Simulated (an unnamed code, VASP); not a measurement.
# Cross-check of VSeS between VASP and the unnamed code

Wanted: the spread between two codes on one cell, functional and k mesh. Of the first pair: The structure shown is the start of the unnamed-code relaxation below; VASP solves that cell, so the two are compared at the walk's first step.

Method: plane waves, with VASP 6.6.1 beside it; RPBE, in the unnamed code.

### Step 1. The structure

The cell holds 3 atoms: 1 Se, 1 V and 1 S. Its edges and angles: a = 3.306 Å, b = 3.306 Å, c = 29.944 Å, α = 90.0°, β = 90.0°, γ = 120.0°. As first built, before any earlier steps moved the atoms or strained the cell (in the runner's words): the S of the upper face replaced by Se in a single layer of VS2. Vacuum lies along c. The height across the vacuum is the one that the program set for its solve, not the one typed.

As a file:

```cif
data_structure
_symmetry_space_group_name_H-M 'P 1'
_symmetry_Int_Tables_number 1
_cell_length_a 3.3064
_cell_length_b 3.3064
_cell_length_c 29.9436
_cell_angle_alpha 90.000
_cell_angle_beta 90.000
_cell_angle_gamma 120.000
_cell_volume 283.49
loop_
_atom_site_label
_atom_site_type_symbol
_atom_site_fract_x
_atom_site_fract_y
_atom_site_fract_z
_atom_site_occupancy
Se1 Se 0.33333 0.66667 0.36792 1
V2 V 0.00000 0.00000 0.31662 1
S3 S 0.33333 0.66667 0.26533 1
```

### Step 2. The unnamed code: relaxation, RPBE

The unnamed code runs on its default PAW (the set named soft_2) files.

The two programs are compared at the cell with which this relaxation starts, whose forces are those of its first step.

The input, input.yaml:

```yaml
crystal:
  lattice:
    - [3.3063732987, 0.0, 0.0]
    - [-1.6531866494, 2.8634032711, 0.0]
    - [0.0, 0.0, 18.96166474]
  atoms:
    - { symbol: Se, position: [0.3333333333, 0.6666666667, 0.58100052] }
    - { symbol: V, position: [0.0, 0.0, 0.5], spin: 2.0 }
    - { symbol: S, position: [0.3333333333, 0.6666666667, 0.41899948] }
  periodic: [true, true, false]
magnetization:
  spin_polarized: true
kpoints:
  mp_grid: { grid: [8, 8, 1] }
scf:
  occupations: { method: fermi_dirac, width: 0.05 }
hamiltonian:
  xc: rpbe
output:
  forces: true
  stress: true
  write_density: true
  write_potential: true
  elf: true
  volumetric_format: npy
relax:
  f_tol: 0.02
  max_steps: 50
  cell: {}
```

The run is started by

```sh
$ dft run input.yaml --threads 1 --pin off --max-ram 4096MiB --backend cpu --events-out ev --progress --plain --runs-dir out
```

Numbers of over 12 decimals in the logs are rounded to 6 here.

What it wrote:

```text
Warning: crystal.periodic: the lattice vector that does not repeat stood 0.000° off the slab's normal, 18.962 Å along it as the deck builds it. The run solves the slab on a vector along the normal, 29.944 Å long, with every atom where it was (on the deck's vector they left 15.89 Å outside them, and the widest stretch free of ions among them is 1.54 Å). A fractional position that the run reports is one of the run's ce [...]
crystal.periodic: the lattice vector that does not repeat stood 0.000° off the slab's normal, 18.962 Å along it as the deck builds it. The run solves the slab on a vector along the normal, 29.944 Å long, with every atom where it was (on the deck's vector they left 15.89 Å outside them, and the widest stretch free of ions among them is 1.54 Å). A fractional position that the run reports is one of the run's cell, which [...]
Engine: dft, aarch64-unknown-linux-gnu
Pseudopotentials: kind: paw
Pseudopotential: Se, paw, valence charge 16, recommended cutoff 420 eV (normal), Se.paw
Pseudopotential: V, paw, valence charge 13, recommended cutoff 420 eV (normal), V.paw
Pseudopotential: S, paw, valence charge 6, recommended cutoff 420 eV (normal), S.paw
Functional definition: RPBE
  parameter kappa = 0.804
  parameter beta = 0.066725
  exchange = rpbe_x(kappa = kappa, mu = beta*pi^2/3)
  correlation = pbe_c(beta = beta)
Crystal: 3 atoms, lattice volume = 283.491 Å³
Basis set: ecut = 420 eV, 5609 PW (Γ), exchange–correlation on 48×48×432 points (8 copies of the dense FFT grid, shifted against one another)
Bands: 23, of which v1, the nominal top of the filled ones, is band 18 counted from 1 (17 counted from 0)
Symmetry: 6 space group operations
Space group: P3m1 (ITA 156), of the structure as read, at distance tolerance 6.6e-5 Å
Magnetic group: BNS 156.49 (UNI 1279), of the structure as read, at distance tolerance 6.6e-5 Å
k-points: 10 of 64 (time reversal used)
Non-local potential: Se, projectors of the file, l = 0: 2, l = 1: 2, l = 2: 3, l = 3: 1
Non-local potential: V, projectors of the file, l = 0: 3, l = 1: 2, l = 2: 3, l = 3: 1
Non-local potential: S, projectors of the file, l = 0: 2, l = 1: 2, l = 2: 2
PAW form: soft (Blöchl's): semilocal exchange-correlation on the pseudo side does not see the compensation charge
PAW frozen core: Se, regenerated for the run's functional, and the local potential with it (the file was generated under x = pbe(κ = 0.804, μ = 0.219515), c = pbe(β = 0.066725))
PAW frozen core: V, regenerated for the run's functional, and the local potential with it (the file was generated under x = pbe(κ = 0.804, μ = 0.219515), c = pbe(β = 0.066725))
PAW frozen core: S, regenerated for the run's functional, and the local potential with it (the file was generated under x = pbe(κ = 0.804, μ = 0.219515), c = pbe(β = 0.066725))
[...]
SCF iter   1: F=—  HF=-9299.897212 eV  |F-HF|=—  |Δ(HF+E_count)|=         —  Δρ=1.67e-6 (↑1.36e-6 ↓1.67e-6)  dr2=2.43e-8  dr2_m=4.09e-10  M=0.977 μB ∫|m|=1.317 μB  β_m=0.65  ethr=4.07e-7  ⟨swp⟩=5.3  Hψ=5054  notcnv=0
eigensolver tolerance schedule: the retry pair's looser diagonalisation over-reported the residual by 5856.74 of it (diagonalisation noise at 3.31 of the residual, at the tolerance the schedule requests for it); recorded, not acted on — ethr = c·dr2/N_el stays at c = 1.0e-1
preconditioner: auto → Resta (q_TF=auto, 1.927 Å⁻¹)  ε∞=2.4  [insulator: Δε(μ)=0.144 eV  Ē_g=7.672 eV  σ=0.050 eV  W_gap=0.54  n_scr=18 (ndim 8)  ℏωp=9.1 eV  f_vac=0.770  D(μ)=0.39/eV (n_scr^D=4)  ε∞_Penn≈2.4  vacuum switching on, ρ_ref=4.3e-3 e/Å³]
spin=Collinear: Resta preconditioning applied to the charge; magnetization (m = ρ↑ − ρ↓) channel mixes plain (no charge-response kernel on spin).
SCF iter   2: F=—  HF=-9299.897203 eV  |F-HF|=—  |Δ(HF+E_count)|=   8.71e-6  Δρ=6.51e-7 (↑6.00e-7 ↓6.51e-7)  dr2=1.59e-8  dr2_m=5.90e-11  M=0.977 μB ∫|m|=1.317 μB  β_m=0.46  ethr=6.94e-11  ⟨swp⟩=5.3  Hψ=1523  notcnv=0
SCF iter   3: F=—  HF=-9299.897203 eV  |F-HF|=—  |Δ(HF+E_count)|=  7.60e-10  Δρ=4.74e-7 (↑3.83e-7 ↓4.74e-7)  dr2=6.05e-9  dr2_m=3.49e-11  M=0.977 μB ∫|m|=1.317 μB  β_m=0.42  ethr=4.53e-11  ⟨swp⟩=2.5  Hψ=574  notcnv=0
SCF iter   4: F=—  HF=-9299.897203 eV  |F-HF|=—  |Δ(HF+E_count)|=  7.09e-10  Δρ=2.40e-7 (↑2.08e-7 ↓2.40e-7)  dr2=3.74e-10  dr2_m=1.52e-11  M=0.977 μB ∫|m|=1.317 μB  β_m=0.56  ethr=1.73e-11  ⟨swp⟩=2.4  Hψ=582  notcnv=0
SCF iter   5: F=—  HF=-9299.897203 eV  |F-HF|=—  |Δ(HF+E_count)|=   1.06e-9  Δρ=1.05e-7 (↑9.85e-8 ↓1.05e-7)  dr2=1.53e-10  dr2_m=2.73e-12  M=0.977 μB ∫|m|=1.317 μB  β_m=0.76  ethr=1.07e-12  ⟨swp⟩=3.1  Hψ=892  notcnv=0
SCF iter   6: F=—  HF=-9299.897203 eV  |F-HF|=—  |Δ(HF+E_count)|=  7.59e-10  Δρ=5.14e-8 (↑4.42e-8 ↓5.14e-8)  dr2=5.34e-11  dr2_m=4.13e-13  M=0.977 μB ∫|m|=1.317 μB  β_m=0.82  ethr=1.00e-12  ⟨swp⟩=3.0  Hψ=854  notcnv=0
SCF iter   7: F=—  HF=-9299.897203 eV  |F-HF|=—  |Δ(HF+E_count)|=  9.28e-11  Δρ=3.02e-8 (↑3.02e-8 ↓1.99e-8)  dr2=8.12e-12  dr2_m=4.88e-13  M=0.977 μB ∫|m|=1.317 μB  β_m=0.80  ethr=1.00e-12  ⟨swp⟩=2.6  Hψ=714  notcnv=0
SCF iter   8: F=—  HF=-9299.897203 eV  |F-HF|=—  |Δ(HF+E_count)|=  5.09e-11  Δρ=9.89e-9 (↑7.53e-9 ↓9.89e-9)  dr2=1.52e-12  dr2_m=4.61e-14  M=0.977 μB ∫|m|=1.317 μB  β_m=0.86  ethr=1.00e-12  ⟨swp⟩=1.6  Hψ=550  notcnv=0
SCF iter   9: F=-9299.897203 eV  HF=-9299.897203 eV  |F-HF|=4.37e-11  |Δ(HF+E_count)|=  1.46e-11  Δρ=2.92e-8 (↑2.92e-8 ↓2.26e-8)  dr2=1.41e-11  dr2_m=3.45e-14  M=0.977 μB ∫|m|=1.317 μB  ethr=1.00e-12  ⟨swp⟩=8.5  Hψ=2670  notcnv=0
SCF 5 converged in 9 iterations: F = -9299.897203 eV  dr2 = 1.41e-11
relax step   5: F+E_penalty+E_count = -9299.89720287 eV  Δ(F+E_penalty+E_count) = +4.174e-5 eV  max|allowed force component| = 5.179e-3 eV/Å  Δτ_max = 0.0000 Å  P = -0.026 N/m  Ω = 282.186 Å³  fix = [c, alpha, beta]  reactions: c -0.000 N/m  stress off target by 2.65e-2 N/m on what of the cell is left free  SCF on the basis re-selected at this cell (its energy is not comparable with the rows above)  (9 SCF iters)
basis re-selected at this cell: Δ(F+E_penalty+E_count) = +4.174e-5 eV, ΔP = -0.001 N/m vs the last step (what re-selecting the basis moved, of the pressure what is left beyond the Pulay correction that the steps carried, after the strain that the cell walked since its last selection, with what the two solves' SCF thresholds leave and, on support functions, any second-order correction that the steps lacked; it is no m [...]
WARN: The output density's exchange-correlation potential varies sharply where the density is thin. Do not read a vacuum level from v_tot or v_xc, or from such a field of the output density. On a cell that repeats whose density bears no net charge and no dipole along the vacuum's axis use v_es (v_loc + v_h of the components); under efield.dipole_correction with no amplitude use v_es + v_field, which holds any externa [...]
SCF converged after 9 iterations
Magnetization: 0.9773 μB (17.9887 up, 17.0113 down)
Absolute magnetization: 1.3111 μB (∫|ρ↑−ρ↓|, with the PAW one-centre terms)
Spin contamination: 0.0325 ħ² per cell (⟨S²⟩ above its minimum at these occupations)
Per-site moments (μB) at R_I (Å): [(-0.080840, 1.043118), (0.869823, 0.981745), (-0.024813, 0.981745)]
Free energy (F): -9299.897203 eV
Harris-Foulkes:  -9299.897203 eV  (|F-HF|=4.37e-11)
Internal energy: -9299.893455 eV  (E = F + TS)
E sigma→0 (E₀):  -9299.895329 eV
Entropy (-TS):   -0.003748 eV (-1.249 meV/atom)
Fermi energy:    -5.493614 eV
--- Per-component energies (eV) ---
  E_band       = -1110.265106
  E_kinetic    = 559.625217
  E_local      = -74701.076398  (includes V_loc(G=0)·N_el)
  E_nonlocal   = -616.346967
  E_hartree    = 36989.089378
  E_xc         = -331.958332
  E_vxc        = -350.192168  (∫ρ·V_xc dr)
  E_paw        = -3636.968971  (= ΣΔE_a)
  E_vpaw       = 19.546382  (= ΣTr[D̂ρ^β])
  E_aug_tail   = -0.000300  (compensation charges beyond the density's cutoff)
  E_ewald      = 32438.105937
  E_core_change = -0.363019  (= ΣΔE_core)
  E_smearing   = -0.003748  (= −TS)
  E_closure    = -0.000000  (closes the sum)
  Σ components = -9299.897203   (vs F -9299.897203, Δ=0.00e0)
--- Forces (eV/Å), atoms counted from 1 ---
  atom   1  Se     0.00000000     0.00000000    -0.00517877
  atom   2  V      0.00000000     0.00000000     0.00481512
  atom   3  S      0.00000000     0.00000000     0.00036382
  max |Σ_I F_I| component: 1.71e-7 eV/Å
--- 2D stress c σ (N/m, compression-positive) ---
       -0.026465       0.000000       0.000000
        0.000000      -0.026465      -0.000000
        0.000000      -0.000000      -0.000000
  P = ½ c Tr σ = -0.0265 N/m
--- Band table (eV; the first three rows and the last of 20) ---
  k-point 0 ↑: bands = [... 14 lower, -7.1160, -6.4925, -6.4925, -5.5178, -3.2269, -3.2269, -2.9725, -2.9725, ... 1 higher]
  k-point 1 ↑: bands = [... 14 lower, -7.3605, -6.6867, -6.5378, -5.6348, -3.7159, -3.5350, -3.3714, -2.9678, ... 1 higher]
  k-point 2 ↑: bands = [... 14 lower, -7.6670, -6.8711, -6.7855, -6.0626, -4.2932, -3.9675, -3.5325, -2.7069, ... 1 higher]
  k-point 9 ↓: bands = [... 14 lower, -8.7003, -8.4161, -6.8571, -4.8941, -3.7002, -3.0766, -2.9244, -2.1276, ... 1 higher]
  the weakly bound empty levels are not read free of the cell's end (no_gap_told)
--- Relaxed structure (4 steps of the walk, 4 accepted, 1 SCFs on fresh bases) ---
  F+E_penalty+E_count = -9299.89720287 eV   max|allowed force component| = 5.179e-3 eV/Å   (the final SCF, on the basis selected at the relaxed cell)
  cell:  # Å, volume = 282.1863 Å³
    - [3.298759, 2.880098893732225e-11, 0]
    - [-1.649379, 2.856809, 0]
    - [0, 0, 29.943619]
  atoms:
    - { symbol: Se, position: [0.333333, 0.666667, 0.369549] }
    - { symbol: V, position: [-1.145420791904206e-17, -2.4671622769080017e-17, 0.313992] }
    - { symbol: S, position: [0.333333, 0.666667, 0.266327] }
```

Elapsed: 66 s, on 1 thread of Arm Neoverse V2, shared host; peak memory 0.55 GiB.

[end of part 1 of 2]

[Lines on the potential files, build, host, timing and source positions are cut from VASP's logs without a mark.]

[Logs are printed without paths, hosts, clocks, repeated set-up lines and the standing remarks that a program may print on its own settings, such as how far it seeks lower states.]

[Hosts, paths, dates, database ids (printed as entryN), source tags and the programs' standing remarks are cut or masked in the printed files.]

[VASP runs that did not converge can be left out without a line of their own.]
